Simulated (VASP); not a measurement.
# Si in VASP: a series of runs

The runs below take Si through single point, with PBE.

All numbers are computed with VASP 6.6.1; they aren't measurements. Logs are shortened: lines on timing, memory, paths and dates and some standing lists are left out, and cuts for length are marked.

**1. The cell of the first run**

It takes space group Fd-3m (No. 227, cubic). Conventional cell: a = 5.427 Å, b = 5.427 Å, c = 5.427 Å, α = 90.00°, β = 90.00°, γ = 90.00°. Within 3.1 Å of Si (site symmetry -43m) lie 4 Si at 2.35 Å.

**2. Single point, PBE**

The input, INCAR:

```
SYSTEM = Si
PREC     = Accurate       ! precision mode
ENCUT    = 500            ! plane-wave cutoff, eV
EDIFF    = 1E-6           ! SCF threshold, eV
ISMEAR   = -1             ! smearing method
SIGMA    = 0.02           ! smearing width, eV
LREAL    = .False.        ! projectors in reciprocal space
LASPH    = .True.         ! aspherical terms in the spheres
NELM     = 120            ! most SCF steps
ALGO     = Normal         ! electronic algorithm
ISIF     = 2              ! what is computed and relaxed
LWAVE    = .False.        ! write WAVECAR
LCHARG   = .False.        ! write CHGCAR
GGA      = PE             ! functional
NBANDS   = 11             ! bands
GGA_COMPAT= .False.
```

The input, KPOINTS:

```
Automatic mesh
0
Gamma
  6 6 6
  0 0 0
```

The input, POSCAR:

```
Si
1.0
    0.0000000000      2.7135600000      2.7135600000
    2.7135600000      0.0000000000      2.7135600000
    2.7135600000      2.7135600000      0.0000000000
Si
2
Direct
    0.7500000000      0.7500000000      0.7500000000
    0.5000000000      0.5000000000      0.5000000000
```

Potentials or basis: VASP PAW PBE potentials, release 64 (Si).

Command:

```sh
$ cat potpaw_PBE.64/Si/POTCAR > POTCAR
$ mpirun -np 1 vasp_std > vasp.out
```

OUTCAR:

```text
SYSTEM = Si
   PREC = Accurate
   ENCUT = 500
   EDIFF = 1E-6
   ISMEAR = -1
   LREAL = .False.
   LASPH = .True.
   NELM = 120
   ISIF = 2
   GGA = PE

 ion  position               nearest neighbor table
   1  0.750  0.750  0.750-   2 2.35   2 2.35   2 2.35   2 2.35
   2  0.500  0.500  0.500-   1 2.35   1 2.35   1 2.35   1 2.35

  LATTYP: Found a face centered cubic cell.
 ALAT       =     5.4271200000

  Lattice vectors:

 A1 = (   0.0000000000,   2.7135600000,   2.7135600000)
 A2 = (   2.7135600000,   0.0000000000,   2.7135600000)
 A3 = (   2.7135600000,   2.7135600000,   0.0000000000)

Analysis of symmetry for initial positions (statically):
=====================================================================
 Subroutine PRICEL returns:
 Original cell was already a primitive cell.

 Routine SETGRP: Setting up the symmetry group for a
 face centered cubic supercell.

 Subroutine GETGRP returns: Found 48 space group operations
 (whereof 24 operations were pure point group operations)
 out of a pool of 48 trial point group operations.

The static configuration has the point symmetry T_d .
 The point group associated with its full space group is O_h .

Analysis of symmetry for dynamics (positions and initial velocities):
=====================================================================
 Subroutine PRICEL returns:
 Original cell was already a primitive cell.

 Routine SETGRP: Setting up the symmetry group for a
 face centered cubic supercell.

 Subroutine GETGRP returns: Found 48 space group operations
 (whereof 24 operations were pure point group operations)
 out of a pool of 48 trial point group operations.

The dynamic configuration has the point symmetry T_d .
 The point group associated with its full space group is O_h .

 Subroutine INISYM returns: Found 48 space group operations
 (whereof 24 operations are pure point group operations),
 and found     1 'primitive' translations

----------------------------------------------------------------------------------------

                                     Primitive cell

  volume of cell :      39.9621

  direct lattice vectors                    reciprocal lattice vectors
     0.000000000  2.713560000  2.713560000    -0.184259792  0.184259792  0.184259792
     2.713560000  0.000000000  2.713560000     0.184259792 -0.184259792  0.184259792
     2.713560000  2.713560000  0.000000000     0.184259792  0.184259792 -0.184259792

  length of vectors
     3.837553354  3.837553354  3.837553354     0.319147321  0.319147321  0.319147321

  position of ions in fractional coordinates (direct lattice)
     0.750000000  0.750000000  0.750000000
     0.500000000  0.500000000  0.500000000

  ion indices of the primitive-cell ions
   primitive index   ion index
                 1           1
                 2           2

----------------------------------------------------------------------------------------

 KPOINTS: Automatic mesh

Automatic generation of k-mesh.
 Grid dimensions read from file:
 generate k-points for:    6    6    6

 Generating k-lattice:

  Cartesian coordinates                     Fractional coordinates (reciprocal lattice)
    -0.030709965  0.030709965  0.030709965     0.166666667  0.000000000  0.000000000
     0.030709965 -0.030709965  0.030709965     0.000000000  0.166666667  0.000000000
     0.030709965  0.030709965 -0.030709965     0.000000000  0.000000000  0.166666667

  Length of vectors
     0.053191220  0.053191220  0.053191220

  Shift w.r.t. Gamma in fractional coordinates (k-lattice)
     0.000000000  0.000000000  0.000000000

 Subroutine IBZKPT returns following result:
 ===========================================

 Found     16 irreducible k-points:

 Following reciprocal coordinates:
            Coordinates               Weight
  0.000000  0.000000  0.000000      1.000000
  0.166667  0.000000  0.000000      8.000000
  0.333333  0.000000  0.000000      8.000000
  0.500000  0.000000  0.000000      4.000000
  0.166667  0.166667  0.000000      6.000000
  0.333333  0.166667  0.000000     24.000000
[... 8 lines left out ...]
 -0.333333  0.333333  0.166667     24.000000
 -0.333333  0.500000  0.166667     12.000000
   k-points           NKPTS =     16   k-points in BZ     NKDIM =     16   number of bands    NBANDS=     11
   number of dos      NEDOS =    301   number of ions     NIONS =      2
   total plane-waves  NPLWV =  21952
   dimension x,y,z NGX =    28 NGY =   28 NGZ =   28
   dimension x,y,z NGXF=    56 NGYF=   56 NGZF=   56
   ions per type =               2
   NGX,Y,Z   is equivalent  to a cutoff of  12.13, 12.13, 12.13 a.u.
   NGXF,Y,Z  is equivalent  to a cutoff of  24.26, 24.26, 24.26 a.u.
 SYSTEM =  Si
   PREC   = accura    normal or accurate (medium, high low for compatibility)
   ISTART =      0    job   : 0-new  1-cont  2-samecut
   ICHARG =      2    charge: 1-file 2-atom 10-const
   ISPIN  =      1    spin polarized calculation?
[... 36 lines left out ...]
 non-spin polarized calculation
  energy-cutoff  :      500.00
  volume of cell :       39.96
 maximum number of plane-waves:      1032
   NGX = 13   NGY = 13   NGZ = 13

 number of electron       8.0000001 magnetization

 Free energy of the ion-electron system (eV)
  ---------------------------------------------------
  ext. energy  EPLUGINS =         0.00000000
  ---------------------------------------------------
  free energy    TOTEN  =       -10.81985377 eV

  energy without entropy =      -10.81985376  energy(sigma->0) =      -10.81985377

 E-fermi :   6.1950     XC(G=0):  -9.4123

 val. band max:        5.8538654740   @ k =   0.0000   0.0000   0.0000
 cond. band min:       6.5573460370   @ k =   0.5000   0.5000   0.0000
 fundamental gap:      0.7034805631
 Fermi energy:         6.1950073088

 k-point     1 :       0.0000    0.0000    0.0000
  band No.  band energies     occupation
      1      -6.1187      2.00000
      2       5.8539      2.00000
      3       5.8539      2.00000
      4       5.8539      2.00000
      5       8.4171      0.00000
      6       8.4171      0.00000
      7       8.4171      0.00000
      8       9.2511      0.00000
      9      13.5709      0.00000
     10      13.5709      0.00000
     11      13.8206      0.00000

 k-point     2 :       0.1667    0.0000    0.0000
  band No.  band energies     occupation
      1      -5.7569      2.00000
      2       3.4730      2.00000
      3       5.4030      2.00000
      4       5.4030      2.00000
      5       8.2127      0.00000
      6       9.0655      0.00000
      7       9.0655      0.00000
      8      11.3301      0.00000
      9      12.9351      0.00000
     10      12.9351      0.00000
     11      14.9507      0.00000

 k-point     3 :       0.3333    0.0000    0.0000
  band No.  band energies     occupation
      1      -4.7392      2.00000
      2       0.5158      2.00000
      3       4.8528      2.00000
      4       4.8528      2.00000
      5       7.6254      0.00000
      6       9.3588      0.00000
      7       9.3588      0.00000
      8      13.7310      0.00000
      9      13.8385      0.00000
     10      13.8385      0.00000
     11      14.9908      0.00000

 k-point     4 :       0.5000    0.0000    0.0000
  band No.  band energies     occupation
      1      -3.7819      2.00000
      2      -1.1230      2.00000
      3       4.6546      2.00000
      4       4.6546      2.00000
      5       7.4000      0.00000
      6       9.1898      0.00000
      7       9.1898      0.00000
      8      13.5830      0.00000
      9      16.4051      0.00000
     10      16.4051      0.00000
     11      17.2261      0.00000
[... 127 lines left out ...]
 k-point    14 :       0.5000    0.3333    0.1667
  band No.  band energies     occupation
      1      -3.8248      2.00000
      2       0.2098      2.00000
      3       2.2783      2.00000
      4       3.5555      2.00000
      5       8.7066      0.00000
      6       9.5646      0.00000
      7      10.0950      0.00000
      8      12.9271      0.00000
      9      14.8643      0.00000
     10      15.7750      0.00000
     11      18.9125      0.00000

 k-point    15 :      -0.3333    0.3333    0.1667
  band No.  band energies     occupation
      1      -2.8374      2.00000
      2      -0.9925      2.00000
      3       1.8379      2.00000
      4       3.0875      2.00000
      5       9.2054      0.00000
      6       9.4152      0.00000
      7      11.9563      0.00000
      8      12.3818      0.00000
      9      13.4181      0.00000
     10      16.9654      0.00000
     11      17.8296      0.00000

 k-point    16 :      -0.3333    0.5000    0.1667
  band No.  band energies     occupation
      1      -1.8460      2.00000
      2      -1.8460      2.00000
      3       2.2025      2.00000
      4       2.2025      2.00000
      5       8.6005      0.00000
      6       8.6005      0.00000
      7      12.6244      0.00000
      8      12.6244      0.00000
      9      16.4405      0.00000
     10      16.4405      0.00000
     11      18.8276      0.00000

------------------------ aborting loop because EDIFF is reached ----------------------------------------

  FORCE on cell =-STRESS in cart. coord.  units (eV):
  Direction    XX          YY          ZZ          XY          YZ          ZX
  --------------------------------------------------------------------------------------
  -------------------------------------------------------------------------------------
  Total        0.5520233      0.5520233      0.5520233     -0.0000000      0.0000000     -0.0000000
  in kB       22.1319502     22.1319502     22.1319502     -0.0000000      0.0000000     -0.0000000
  external PRESSURE =      22.1319502 kB  Pullay stress =       0.0000000 kB

 VOLUME and BASIS-vectors are now :
 -----------------------------------------------------------------------------
  energy-cutoff  :      500.00
  volume of cell :       39.96
      direct lattice vectors                 reciprocal lattice vectors
     0.000000000  2.713560000  2.713560000    -0.184259792  0.184259792  0.184259792
     2.713560000  0.000000000  2.713560000     0.184259792 -0.184259792  0.184259792
     2.713560000  2.713560000  0.000000000     0.184259792  0.184259792 -0.184259792

 POSITION                                       TOTAL-FORCE (eV/Angst)
 -----------------------------------------------------------------------------------
      4.07034      4.07034      4.07034        -0.000000     -0.000000     -0.000000
      2.71356      2.71356      2.71356         0.000000      0.000000      0.000000
 -----------------------------------------------------------------------------------
    total drift:                                0.000000      0.000000     -0.000000

  FREE ENERGIE OF THE ION-ELECTRON SYSTEM (eV)
  ---------------------------------------------------
  free  energy   TOTEN  =       -10.8198537656 eV

  energy  without entropy=      -10.8198537648  energy(sigma->0) =      -10.81985377
```

Wall time 10 s (1 thread of Intel Xeon Platinum 8488C (Sapphire Rapids), shared host); peak memory 0.14 GiB.

Results:

```yaml
Free_energy: -10.8199 eV
Pressure: 2.2 GPa
Band_gap_on_the_k_mesh: 0.70 eV, indirect (least direct gap 2.56 eV)
```

Levels at points of the mesh, in eV from the valence-band top:
```csv
k point,band 2,band 3,band 4,band 5,band 6,band 7
"(0.00, 0.00, 0.00)",0.00,0.00,0.00,2.56,2.56,2.56
"(0.50, 0.00, 0.00)",-6.98,-1.20,-1.20,1.55,3.34,3.34
"(0.50, 0.50, 0.00)",-7.82,-2.86,-2.86,0.70,0.70,10.13
```

A k mesh can miss the band edges.

**3. Single point, PBE**

The input, INCAR:

```
SYSTEM = Si
PREC = Accurate
ENCUT = 500
EDIFF = 1E-6
ISMEAR = -1
SIGMA = 0.02
LREAL = .FALSE.
LASPH = .TRUE.
NELM = 120
ALGO = Normal
ISIF = 2
LWAVE = .FALSE.
LCHARG = .FALSE.
GGA = PE
NBANDS = 11
GGA_COMPAT = .FALSE.
```

The input, KPOINTS:

```
Automatic mesh
0
G
  6 6 6
  0 0 0
```

The input, POSCAR:

```
Si
1.0
   -0.0814068000      2.6728566000      2.6728566000
    2.6728566000     -0.0814068000      2.6728566000
    2.6728566000      2.6728566000     -0.0814068000
Si
2
Direct
    0.7500000000      0.7500000000      0.7500000000
    0.5000000000      0.5000000000      0.5000000000
```

Potentials or basis: VASP PAW PBE potentials, release 64 (Si).

Command:

```sh
$ cat potpaw_PBE.64/Si/POTCAR > POTCAR
$ mpirun -np 1 vasp_std > vasp.out
```

It took 19 s on 1 thread of Intel Xeon Platinum 8488C (Sapphire Rapids), shared host; peak memory 0.14 GiB.

Results (log left out):

```
Free energy            : -10.7821 eV
Pressure               : 2.5 GPa
Largest force          : 0.602 eV/Å
Band gap on the k mesh : 0.48 eV, indirect (least direct gap 2.28 eV)
```

Forces in eV/Å, atoms in the order of the input:
```
Si   0.347  0.347  0.347
Si  -0.347 -0.347 -0.347
```

Stress tensor (GPa, compression positive):
```
2.54 3.37 3.37
3.37 2.54 3.37
3.37 3.37 2.54
```

Levels at points of the mesh, in eV from the valence-band top:
```tsv
k point	band 1	band 2	band 3	band 4	band 5	band 6	band 7	band 8	band 9
(0.00, 0.00, 0.00)	-12.03	-0.08	-0.08	0.00	2.28	2.28	2.61	3.74	7.69
(0.50, 0.00, 0.00)	-9.79	-7.01	-1.19	-1.15	1.63	3.07	3.63	7.78	10.16
(0.50, 0.50, 0.00)	-8.01	-7.75	-3.07	-2.73	0.48	0.83	9.88	10.09	10.87
(0.50, 0.50, 0.50)	-9.38	-7.11	-1.47	-1.47	1.08	3.13	3.13	7.39	10.60
```

A k mesh can miss the band edges. As with any semilocal functional, this PBE gap is likely too small.

**4. Single point, PBE**

The input, INCAR:

```
  ALGO = Normal
  EDIFF = 1E-6
  ENCUT = 500
  GGA = PE
  GGA_COMPAT = False
  ISIF = 2
  ISMEAR = -1
  LASPH = True
  LCHARG = False
  LREAL = False
  LWAVE = False
  NBANDS = 11
  NELM = 120
  PREC = Accurate
  SIGMA = 0.02
```

The input, KPOINTS:

```
k-points
0
Gamma
  6 6 6
```

The input, POSCAR:

```
Si
1.0
   -0.0407034000      2.6932083000      2.6932083000
    2.6932083000     -0.0407034000      2.6932083000
    2.6932083000      2.6932083000     -0.0407034000
Si
2
Direct
    0.7500000000      0.7500000000      0.7500000000
    0.5000000000      0.5000000000      0.5000000000
```

Command:

```sh
$ cat potpaw_PBE.64/Si/POTCAR > POTCAR
$ mpirun -np 1 vasp_std > vasp.out
```

It took 19 s on 1 thread of Intel Xeon Platinum 8488C (Sapphire Rapids), shared host; peak memory 0.15 GiB.

Results (log left out):

* Free energy: -10.8107 eV
* Pressure: 2.3 GPa
* Largest force: 0.278 eV/Å
* Band gap on the k mesh: 0.59 eV, indirect (least direct gap 2.42 eV)

Forces on the atoms (eV/Å):
```
Si   0.161  0.161  0.161
Si  -0.161 -0.161 -0.161
```

Stress tensor (GPa, compression positive):
```
2.29 1.63 1.63
1.63 2.29 1.63
1.63 1.63 2.29
```

Levels at points of the mesh, in eV from the valence-band top:
| k point | band 1 | band 2 | band 3 | band 4 | band 5 | band 6 | band 7 | band 8 | band 9 |
| --- | --- | --- | --- | --- | --- | --- | --- | --- | --- |
| (0.00, 0.00, 0.00) | -12.01 | -0.05 | -0.05 | 0.00 | 2.42 | 2.42 | 2.67 | 3.47 | 7.69 |
| (0.50, 0.00, 0.00) | -9.72 | -7.00 | -1.20 | -1.19 | 1.58 | 3.20 | 3.47 | 7.75 | 10.35 |
| (0.50, 0.50, 0.00) | -7.92 | -7.79 | -2.97 | -2.80 | 0.59 | 0.76 | 10.03 | 10.12 | 10.93 |
| (0.50, 0.50, 0.50) | -9.51 | -7.05 | -1.34 | -1.34 | 1.31 | 3.23 | 3.23 | 7.56 | 10.56 |

**5. Single point, PBE**

The input, INCAR:

```
PREC = Accurate
ENCUT = 500
EDIFF = 1E-6
ISMEAR = -1
SIGMA = 0.02
LREAL = False
LASPH = True
NELM = 120
ALGO = Normal
ISIF = 2
LWAVE = False
LCHARG = False
GGA = PE
NBANDS = 11
GGA_COMPAT = False
```

The input, KPOINTS:

```
Automatic mesh
0
Gamma
  6 6 6
```

The input, POSCAR:

```
Si
1.0
    0.0407034000      2.7339117000      2.7339117000
    2.7339117000      0.0407034000      2.7339117000
    2.7339117000      2.7339117000      0.0407034000
Si
2
Direct
    0.7500000000      0.7500000000      0.7500000000
    0.5000000000      0.5000000000      0.5000000000
```

Command:

```sh
$ cat potpaw_PBE.64/Si/POTCAR > POTCAR
$ mpirun -np 1 vasp_std > vasp.out
```

Wall time 18 s (1 thread of Intel Xeon Platinum 8488C (Sapphire Rapids), shared host); peak memory 0.15 GiB.

Results (log left out):

* Free energy: -10.8111 eV
* Pressure: 2.3 GPa
* Largest force: 0.238 eV/Å
* Band gap on the k mesh: 0.60 eV, indirect (least direct gap 2.26 eV)

Forces in eV/Å, atoms in the order of the input:
```
Si  -0.137 -0.137 -0.137
Si   0.137  0.137  0.137
```

Stress tensor (GPa, compression positive):
```
 2.29 -1.53 -1.53
-1.53  2.29 -1.53
-1.53 -1.53  2.29
```

Levels at points of the mesh, in eV from the valence-band top:
| k point | band 2 | band 3 | band 4 | band 5 | band 6 | band 7 |
| --- | --- | --- | --- | --- | --- | --- |
| (0.00, 0.00, 0.00) | -0.06 | 0.00 | 0.00 | 2.26 | 2.66 | 2.66 |
| (0.50, 0.00, 0.00) | -7.01 | -1.26 | -1.25 | 1.45 | 3.17 | 3.42 |
| (0.50, 0.50, 0.00) | -7.78 | -2.95 | -2.80 | 0.60 | 0.77 | 10.05 |
| (0.50, 0.50, 0.50) | -6.96 | -1.11 | -1.11 | 1.74 | 3.39 | 3.39 |

A k mesh can miss the band edges.

**6. Single point, PBE**

The input, INCAR:

```
  ALGO = Normal
  EDIFF = 1E-6
  ENCUT = 500
  GGA = PE
  GGA_COMPAT = False
  ISIF = 2
  ISMEAR = -1
  LASPH = True
  LCHARG = False
  LREAL = False
  LWAVE = False
  NBANDS = 11
  NELM = 120
  PREC = Accurate
  SIGMA = 0.02
```

The input, KPOINTS:

```
k-points
0
Gamma
  6 6 6
```

The input, POSCAR:

```
Si
1.0
    0.0814068000      2.7542634000      2.7542634000
    2.7542634000      0.0814068000      2.7542634000
    2.7542634000      2.7542634000      0.0814068000
Si
2
Direct
    0.7500000000      0.7500000000      0.7500000000
    0.5000000000      0.5000000000      0.5000000000
```

Potentials or basis: VASP PAW PBE potentials, release 64 (Si).

Command:

```sh
$ cat potpaw_PBE.64/Si/POTCAR > POTCAR
$ mpirun -np 1 vasp_std > vasp.out
```

It took 18 s on 1 thread of Intel Xeon Platinum 8488C (Sapphire Rapids), shared host; peak memory 0.14 GiB.

The run converged. Its results:

- Free energy: -10.7857 eV
- Pressure: 2.5 GPa
- Largest force: 0.441 eV/Å
- Band gap on the k mesh: 0.49 eV, indirect (least direct gap 1.89 eV)

Forces in eV/Å, atoms in the order of the input:
```
Si  -0.255 -0.255 -0.255
Si   0.255  0.255  0.255
```

Stress tensor (GPa, compression positive):
```
 2.52 -2.98 -2.98
-2.98  2.52 -2.98
-2.98 -2.98  2.52
```

Levels at points of the mesh, in eV from the valence-band top:
| k point | band 2 | band 3 | band 4 | band 5 | band 6 | band 7 |
| --- | --- | --- | --- | --- | --- | --- |
| (0.00, 0.00, 0.00) | -0.14 | 0.00 | 0.00 | 1.89 | 2.74 | 2.74 |
| (0.50, 0.00, 0.00) | -7.05 | -1.32 | -1.30 | 1.35 | 3.01 | 3.50 |
| (0.50, 0.50, 0.00) | -7.75 | -3.05 | -2.75 | 0.49 | 0.83 | 9.94 |
| (0.50, 0.50, 0.50) | -6.96 | -1.03 | -1.03 | 1.93 | 3.44 | 3.44 |

A k mesh can miss the band edges.

**7. Overview**

| cell | gap on the mesh (eV) | pressure (GPa) | largest force (eV/Å) |
| --- | --- | --- | --- |
| a = 3.838 Å, angles 60.0°, 2 atoms | 0.70 | 2.2 | - |
| a = 3.781 Å, angles 62.0°, 2 atoms | 0.48 | 2.5 | 0.60 |
| a = 3.809 Å, angles 61.0°, 2 atoms | 0.59 | 2.3 | 0.28 |
| a = 3.867 Å, angles 59.0°, 2 atoms | 0.60 | 2.3 | 0.24 |
| a = 3.896 Å, angles 58.0°, 2 atoms | 0.49 | 2.5 | 0.44 |

Alike in all rows: task single point; level PBE; potentials or basis VASP PAW PBE potentials, release 64 (Si); no spin polarisation; k mesh 6 × 6 × 6; cutoff (eV) 500; smearing fermi-dirac 0.02 eV.

Absolute energies hang on the potentials; compare differences alone.
